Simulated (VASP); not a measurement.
# LuF3 (P-3m1) in VASP: further runs

LuF3 is run at these levels: PBEsol; tasks: single point.

Everything below comes from runs of VASP 6.6.1. Logs are shortened: lines on timing, memory, paths and dates and some standing lists are left out, and cuts for length are marked.

### 1 The cell of the first run

The structure is trigonal, space group P-3m1 (No. 164). Conventional cell: a = 3.816 Å, b = 3.816 Å, c = 4.207 Å, α = 90.00°, β = 90.00°, γ = 120.00°. Lu (site symmetry -3m) has 8 F at 2.10 to 2.25 Å within 2.8 Å. F (site symmetry 3m) has 3 Lu at 2.25 Å and 6 F at 2.39 to 2.75 Å within 3.0 Å. F (site symmetry -3m) has 2 Lu at 2.10 Å and 6 F at 2.75 Å within 2.8 Å.

### 2 Single point, PBEsol

INCAR reads:

```
PREC = Accurate
ENCUT = 520
EDIFF = 1E-6
ISMEAR = 0
SIGMA = 0.01
LREAL = False
LASPH = True
NELM = 100
ALGO = Normal
ISIF = 2
LWAVE = False
LCHARG = False
GGA = PS
NBANDS = 31
```

KPOINTS reads:

```
regular mesh
0
Gamma
  5 5 4
```

POSCAR reads:

```
LuF3
1.0
    3.8158900000      0.0000000000      0.0000000000
   -1.9079400000      3.3046500000      0.0000000000
    0.0000000000      0.0000000000      4.2071900000
Lu F
1 3
Direct
    0.0000000000      0.0000000000      0.5000000000
    0.3333333333      0.6666666667      0.6099900000
    0.6666666667      0.3333333333      0.3900100000
    0.0000000000      0.0000000000      0.0000000000
```

Potentials or basis: VASP PAW PBE potentials, release 64 (Lu, F).

Command:

```console
cat potpaw_PBE.64/Lu/POTCAR potpaw_PBE.64/F/POTCAR > POTCAR
mpirun -np 1 vasp_std > vasp.out
```

OUTCAR:

```text
PREC = Accurate
   ENCUT = 520
   EDIFF = 1E-6
   ISMEAR = 0
   LREAL = False
   LASPH = True
   NELM = 100
   ISIF = 2
   GGA = PS

 ion  position               nearest neighbor table
   1  0.000  0.000  0.500-   4 2.10   4 2.10   2 2.25   3 2.25   3 2.25   2 2.25   3 2.25   2 2.25

   2  0.333  0.667  0.610-   1 2.25   1 2.25   1 2.25
   3  0.667  0.333  0.390-   1 2.25   1 2.25   1 2.25
   4  0.000  0.000  0.000-   1 2.10   1 2.10

  LATTYP: Found a hexagonal cell.
 ALAT       =     3.8158900000
 C/A-ratio  =     1.1025448847

  Lattice vectors:

 A1 = (   3.8158900000,   0.0000000000,   0.0000000000)
 A2 = (  -1.9079400000,   3.3046500000,   0.0000000000)
 A3 = (   0.0000000000,   0.0000000000,   4.2071900000)

Analysis of symmetry for initial positions (statically):
=====================================================================
 Subroutine PRICEL returns:
 Original cell was already a primitive cell.

 Routine SETGRP: Setting up the symmetry group for a
 hexagonal supercell.

 Subroutine GETGRP returns: Found 12 space group operations
 (whereof 12 operations were pure point group operations)
 out of a pool of 24 trial point group operations.

The static configuration has the point symmetry D_3d.

Analysis of symmetry for dynamics (positions and initial velocities):
=====================================================================
 Subroutine PRICEL returns:
 Original cell was already a primitive cell.

 Routine SETGRP: Setting up the symmetry group for a
 hexagonal supercell.

 Subroutine GETGRP returns: Found 12 space group operations
 (whereof 12 operations were pure point group operations)
 out of a pool of 24 trial point group operations.

The dynamic configuration has the point symmetry D_3d.

 Subroutine INISYM returns: Found 12 space group operations
 (whereof 12 operations are pure point group operations),
 and found     1 'primitive' translations

----------------------------------------------------------------------------------------

                                     Primitive cell

  volume of cell :      53.0534

  direct lattice vectors                    reciprocal lattice vectors
     3.815890000  0.000000000  0.000000000     0.262062062  0.151301557  0.000000000
    -1.907940000  3.304650000  0.000000000     0.000000000  0.302603907  0.000000000
     0.000000000  0.000000000  4.207190000     0.000000000  0.000000000  0.237688338

  length of vectors
     3.815890000  3.815880851  4.207190000     0.302603181  0.302603907  0.237688338

  position of ions in fractional coordinates (direct lattice)
     0.000000000  0.000000000  0.500000000
     0.333333333  0.666666667  0.609990000
     0.666666667  0.333333333  0.390010000
     0.000000000  0.000000000  0.000000000

  ion indices of the primitive-cell ions
   primitive index   ion index
                 1           1
                 2           2
                 3           3
                 4           4

----------------------------------------------------------------------------------------

 KPOINTS: regular mesh

Automatic generation of k-mesh.
 Grid dimensions read from file:
 generate k-points for:    5    5    4

 Generating k-lattice:

  Cartesian coordinates                     Fractional coordinates (reciprocal lattice)
     0.052412412  0.030260311  0.000000000     0.200000000  0.000000000  0.000000000
     0.000000000  0.060520781  0.000000000     0.000000000  0.200000000  0.000000000
     0.000000000  0.000000000  0.059422085     0.000000000  0.000000000  0.250000000

  Length of vectors
     0.060520636  0.060520781  0.059422085

  Shift w.r.t. Gamma in fractional coordinates (k-lattice)
     0.000000000  0.000000000  0.000000000

 Subroutine IBZKPT returns following result:
 ===========================================

 Found     17 irreducible k-points:

 Following reciprocal coordinates:
            Coordinates               Weight
  0.000000  0.000000  0.000000      1.000000
  0.200000  0.000000  0.000000      6.000000
  0.400000  0.000000  0.000000      6.000000
  0.200000  0.200000  0.000000      6.000000
  0.400000  0.200000  0.000000      6.000000
  0.000000  0.000000  0.250000      2.000000
[... 9 lines left out ...]
  0.200000  0.200000  0.500000      6.000000
  0.400000  0.200000  0.500000      6.000000
   k-points           NKPTS =     17   k-points in BZ     NKDIM =     17   number of bands    NBANDS=     31
   number of dos      NEDOS =    301   number of ions     NIONS =      4
   total plane-waves  NPLWV =  25088
   dimension x,y,z NGX =    28 NGY =   28 NGZ =   32
   dimension x,y,z NGXF=    56 NGYF=   56 NGZF=   64
   ions per type =               1   3
   NGX,Y,Z   is equivalent  to a cutoff of  12.20, 12.20, 12.64 a.u.
   NGXF,Y,Z  is equivalent  to a cutoff of  24.40, 24.40, 25.29 a.u.
 SYSTEM =  unknown system
   PREC   = accura    normal or accurate (medium, high low for compatibility)
   ISTART =      0    job   : 0-new  1-cont  2-samecut
   ICHARG =      2    charge: 1-file 2-atom 10-const
   ISPIN  =      1    spin polarized calculation?
   LNONCOLLINEAR =      F non collinear calculations
   LSORBIT =      F    spin-orbit coupling
   LASPH  =      T    aspherical Exc in radial PAW
   ENCUT  =  520.0 eV  38.22 Ry    6.18 a.u.   7.10  7.10  7.82*2*pi/ulx,y,z
   NELM   =    100;   NELMIN=  2; NELMDL= -5     # of ELM steps
   EDIFF  = 0.1E-05   stopping-criterion for ELM
   LREAL  =      F    real-space projection
   EDIFFG = 0.1E-04   stopping-criterion for IOM
   NSW    =      0    number of steps for IOM
   IBRION =     -1    ionic relax: 0-MD 1-quasi-New 2-CG
   NFREE  =      0    steps in history (QN), initial steepest desc. (CG)
   ISIF   =      2    stress and relaxation
   ISYM   =      2    0-nonsym 1-usesym 2-fastsym
   POTIM  = 0.5000    time-step for ionic-motion
   TEBEG  =    0.0;   TEEND  =   0.0 temperature during run
   PSTRESS=    0.0 pullay stress
   NELECT =      46.0000    total number of electrons
   NUPDOWN=      -1.0000    fix difference up-down
   EMIN   =  10.00;   EMAX   =-10.00  energy-range for DOS
   EFERMI =   0.00;   METHOD = LEGACY
   ISMEAR =     0;   SIGMA  =   0.01  broadening in eV -4-tet -1-fermi 0-gaus
   EFERMI_NEDOS =   21; number of points for ismear=-14 and -15
   IALGO  =     38    algorithm
   IMIX   =      4    mixing-type and parameters
     AMIX     =   0.40;   BMIX     =  1.00
     AMIX_MAG =   1.60;   BMIX_MAG =  1.00
  volume/ion in A,a.u.               =      13.26        89.51
  Fermi-wavevector in a.u.,A,eV,Ry     =   1.561072  2.949999 33.156664  2.436946
  Thomas-Fermi vector in A             =   2.664191
   LORBIT       =      0    0 simple, 1 ext, 2 COOP (PROOUT), +10 PAW based schemes
   GGA     = PS    functional components
   LHFCALC =     F    Hartree Fock is set to
   AEXX    =    0.0000 exact exchange contribution
   IVDW    =     0    specifies the selected vdW correction
   LEPSILON=     F    determine dielectric tensor
   LRPA    =     F    only Hartree local field effects (RPA)
 non-spin polarized calculation
 Gauss-broadening in eV      SIGMA  =   0.01
  energy-cutoff  :      520.00
  volume of cell :       53.05
 maximum number of plane-waves:      1438
   NGX = 15   NGY = 15   NGZ = 15

 number of electron      45.9999972 magnetization

 Free energy of the ion-electron system (eV)
  ---------------------------------------------------
  ext. energy  EPLUGINS =         0.00000000
  ---------------------------------------------------
  free energy    TOTEN  =       -26.74083452 eV

  energy without entropy =      -26.74083452  energy(sigma->0) =      -26.74083452

 E-fermi :  -1.2733     XC(G=0): -10.3927

 val. band max:       -1.3838337356   @ k =   0.4000   0.2000   0.0000
 cond. band min:       5.1459845291   @ k =   0.0000   0.0000   0.0000
 fundamental gap:      6.5298182647
 Fermi energy:        -1.2732991722

 k-point     1 :       0.0000    0.0000    0.0000
  band No.  band energies     occupation
      1     -53.8621      2.00000
      2     -24.8402      2.00000
      3     -24.6172      2.00000
      4     -24.6171      2.00000
      5     -23.0520      2.00000
      6     -22.0390      2.00000
[... 23 lines left out ...]
     30      12.2639      0.00000
     31      13.9715      0.00000

 k-point     2 :       0.2000    0.0000    0.0000
  band No.  band energies     occupation
      1     -53.8592      2.00000
      2     -25.1191      2.00000
      3     -24.8048      2.00000
      4     -24.6408      2.00000
      5     -22.4421      2.00000
      6     -22.0023      2.00000
[... 23 lines left out ...]
     30      12.4308      0.00000
     31      13.7227      0.00000

 k-point     3 :       0.4000    0.0000    0.0000
  band No.  band energies     occupation
      1     -53.8544      2.00000
      2     -25.6076      2.00000
      3     -24.7430      2.00000
      4     -24.6786      2.00000
      5     -22.2611      2.00000
      6     -22.0346      2.00000
[... 23 lines left out ...]
     30      11.1404      0.00000
     31      14.2227      0.00000

 k-point     4 :       0.2000    0.2000    0.0000
  band No.  band energies     occupation
      1     -53.8553      2.00000
      2     -25.4347      2.00000
      3     -24.8579      2.00000
      4     -24.7262      2.00000
      5     -22.1029      2.00000
      6     -21.8800      2.00000
[... 397 lines left out ...]
     30      11.9595      0.00000
     31      13.5323      0.00000

 k-point    16 :       0.2000    0.2000    0.5000
  band No.  band energies     occupation
      1     -53.8535      2.00000
      2     -25.5753      2.00000
      3     -25.4248      2.00000
      4     -24.8133      2.00000
      5     -21.8944      2.00000
      6     -21.7492      2.00000
[... 23 lines left out ...]
     30      11.9651      0.00000
     31      13.7083      0.00000

 k-point    17 :       0.4000    0.2000    0.5000
  band No.  band energies     occupation
      1     -53.8511      2.00000
      2     -25.5769      2.00000
      3     -25.4924      2.00000
      4     -25.0029      2.00000
      5     -21.9166      2.00000
      6     -21.4124      2.00000
[... 23 lines left out ...]
     30      12.7916      0.00000
     31      13.1763      0.00000

------------------------ aborting loop because EDIFF is reached ----------------------------------------

  FORCE on cell =-STRESS in cart. coord.  units (eV):
  Direction    XX          YY          ZZ          XY          YZ          ZX
  --------------------------------------------------------------------------------------
  -------------------------------------------------------------------------------------
  Total        1.6455834      1.6455757      2.0800225      0.0000025     -0.0000000     -0.0000000
  in kB       49.6954968     49.6952659     62.8152617      0.0000752     -0.0000000     -0.0000000
  external PRESSURE =      54.0686748 kB  Pullay stress =       0.0000000 kB

 VOLUME and BASIS-vectors are now :
 -----------------------------------------------------------------------------
  energy-cutoff  :      520.00
  volume of cell :       53.05
      direct lattice vectors                 reciprocal lattice vectors
     3.815890000  0.000000000  0.000000000     0.262062062  0.151301557  0.000000000
    -1.907940000  3.304650000  0.000000000     0.000000000  0.302603907  0.000000000
     0.000000000  0.000000000  4.207190000     0.000000000  0.000000000  0.237688338

 POSITION                                       TOTAL-FORCE (eV/Angst)
 -----------------------------------------------------------------------------------
      0.00000      0.00000      2.10359         0.000000      0.000000      0.000000
      0.00000      2.20310      2.56634        -0.000000      0.000000      0.143648
      1.90795      1.10155      1.64085         0.000000     -0.000000     -0.143648
      0.00000      0.00000      0.00000        -0.000000      0.000000      0.000000
 -----------------------------------------------------------------------------------
    total drift:                               -0.000000      0.000000     -0.000000

  FREE ENERGIE OF THE ION-ELECTRON SYSTEM (eV)
  ---------------------------------------------------
  free  energy   TOTEN  =       -26.7408345172 eV

  energy  without entropy=      -26.7408345172  energy(sigma->0) =      -26.74083452
```

It used 55 s of CPU time on 1 thread of AMD EPYC 7R13 Processor (Zen 3), on a shared host.

What came out:

| Item | Value |
| --- | --- |
| Free energy | -26.7408 eV |
| Pressure | 5.4 GPa |
| Largest force | 0.144 eV/Å |
| Band gap on the k mesh | 6.53 eV, indirect (least direct gap 6.65 eV) |

Forces in eV/Å, atoms in the order of the input:
```
Lu   0.000  0.000  0.000
F    0.000  0.000  0.144
F    0.000  0.000 -0.144
F    0.000  0.000  0.000
```

Caveat: the PAW data sets were made with another functional, which shifts forces and pressure a little; spin-orbit coupling is left out, which moves the levels of the heavy elements.

### 3 Single point, PBEsol

This run uses another cell than the first one, of 13.62 Å³/atom, 1.027 times its volume.

INCAR reads:

```
SYSTEM = LuF3
PREC = Accurate ; ENCUT = 520
EDIFF = 1E-6 ; ISMEAR = 0
SIGMA = 0.01 ; LREAL = .FALSE.
LASPH = .TRUE. ; NELM = 100
ALGO = Normal ; ISIF = 2
LWAVE = .FALSE. ; LCHARG = .FALSE.
GGA = PS ; NBANDS = 31
```

KPOINTS reads:

```
regular mesh
0
G
  5 5 4
  0 0 0
```

POSCAR reads:

```
LuF3
1.0
    3.8495119086      0.0000000000      0.0000000000
   -1.9247509103      3.3337673593      0.0000000000
    0.0000000000      0.0000000000      4.2442596634
Lu F
1 3
Direct
    0.0000000000      0.0000000000      0.5000000000
    0.3333333333      0.6666666667      0.6099900000
    0.6666666667      0.3333333333      0.3900100000
    0.0000000000      0.0000000000      0.0000000000
```

Potentials or basis: VASP PAW PBE potentials, release 64 (Lu, F).

Command:

```console
cat potpaw_PBE.64/Lu/POTCAR potpaw_PBE.64/F/POTCAR > POTCAR
mpirun -np 1 vasp_std > vasp.out
```

It used 83 s of CPU time on 1 thread of AMD EPYC 7R13 Processor (Zen 3) (shared host).

It converged, with:

```yaml
Free_energy: -26.7754 eV
Pressure: 1.7 GPa
Largest_force: 0.033 eV/Å
Band_gap_on_the_k_mesh: 6.55 eV, indirect (least direct gap 6.67 eV)
```

Forces in eV/Å, atoms in the order of the input:
```
Lu   0.000  0.000  0.000
F    0.000  0.000  0.033
F    0.000  0.000 -0.033
F    0.000  0.000  0.000
```

Stress tensor (GPa, compression positive):
```
1.44 0.00 0.00
0.00 1.44 0.00
0.00 0.00 2.23
```

Levels at points of the mesh, in eV from the valence-band top:
| k point | band 20 | band 21 | band 22 | band 23 | band 24 | band 25 | band 26 | band 27 |
| --- | --- | --- | --- | --- | --- | --- | --- | --- |
| (0.00, 0.00, 0.00) | -0.70 | -0.32 | -0.32 | -0.12 | 6.55 | 7.75 | 7.75 | 10.57 |
| (0.00, 0.00, 0.50) | -0.76 | -0.66 | -0.53 | -0.53 | 8.70 | 8.70 | 8.92 | 9.50 |

Caveat: the PAW data sets were made with another functional, which shifts forces and pressure a little; spin-orbit coupling is left out, which moves the levels of the heavy elements.

(Part 1 of 2 ends here.)
